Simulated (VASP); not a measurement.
# AlSn: restarted molecular dynamics, 2 variants

AlSn, P-6m2 (no. 187), 8 atoms in the cell. PBE, molecular dynamics; PAW potentials Sn, Al (PBE set).

| Restart from | Temperature at the end (K) | The same without a restart (K) | Potential energy at the end (eV/atom) | The same without a restart (eV/atom) | Electronic steps in the first step after the restart | Time (s) |
|---|---|---|---|---|---|---|
| CONTCAR with velocities, WAVECAR read | 892.0 | 892.0 | -3.48710 | -3.48710 | 4 | 175 |
| CONTCAR with velocities, no WAVECAR | 892.0 | 892.0 | -3.48710 | -3.48710 | 14 | 202 |

Limits: 120 fs of 8 atoms are too short for converged averages; the cell is only 4.2 Å across, so each atom moves in step with near copies of itself.

## Input of the first row

INCAR.step1:
```
SYSTEM = AlSn
GGA = PE ; PREC = Normal
ENCUT = 240 ; EDIFF = 1E-6
NELMIN = 4 ; NELM = 60
ALGO = Fast ; LREAL = Auto
LASPH = .TRUE. ; ISMEAR = -1
SIGMA = 0.069 ; ISYM = 0
LWAVE = .TRUE. ; LCHARG = .FALSE.
IBRION = 0 ; NSW = 30
POTIM = 2.0 ; TEBEG = 1600
ISIF = 2 ; RANDOM_SEED = 45429 0 0
MDALGO = 1 ; ANDERSEN_PROB = 0.0
KPAR = 2
```

INCAR.step2, as INCAR.step1 but for:
```
- LWAVE = .TRUE.
+ LWAVE = .FALSE.
```

KPOINTS:
```
k-points
0
Gamma
  3 2 2
```

POSCAR.step1:
```
AlSn
1.0
    4.1981056157      0.0000000000      0.0000000000
    0.0000000000      7.2713322218      0.0000000000
    0.0000000000      0.0000000000      6.6136940000
Sn Al
4 4
Direct
    0.0000000000      0.0000000000      0.2500000000
    0.0000000000      0.0000000000      0.7500000000
    0.5000000000      0.5000000000      0.2500000000
    0.5000000000      0.5000000000      0.7500000000
    0.5000000000      0.1666666666      0.0000000000
    0.5000000000      0.1666666666      0.5000000000
    0.0000000001      0.6666666666      0.0000000000
    0.0000000001      0.6666666666      0.5000000000
```

Commands (each step's output is kept before the next begins):
```
cat potpaw_PBE.64/Sn/POTCAR potpaw_PBE.64/Al/POTCAR > POTCAR
cp INCAR.step1 INCAR
cp POSCAR.step1 POSCAR
mpirun -np 2 vasp_std > vasp.out
cp CONTCAR POSCAR
cp INCAR.step2 INCAR
mpirun -np 2 vasp_std > vasp.out
```

Changes of the last row against the first:
```
(step 1)
- LWAVE = True
+ LWAVE = False
```

VASP 6.6.1 took 175 s on 2 cores (Intel Xeon Platinum 8375C @ 2.90GHz (Ice Lake)), a shared host.
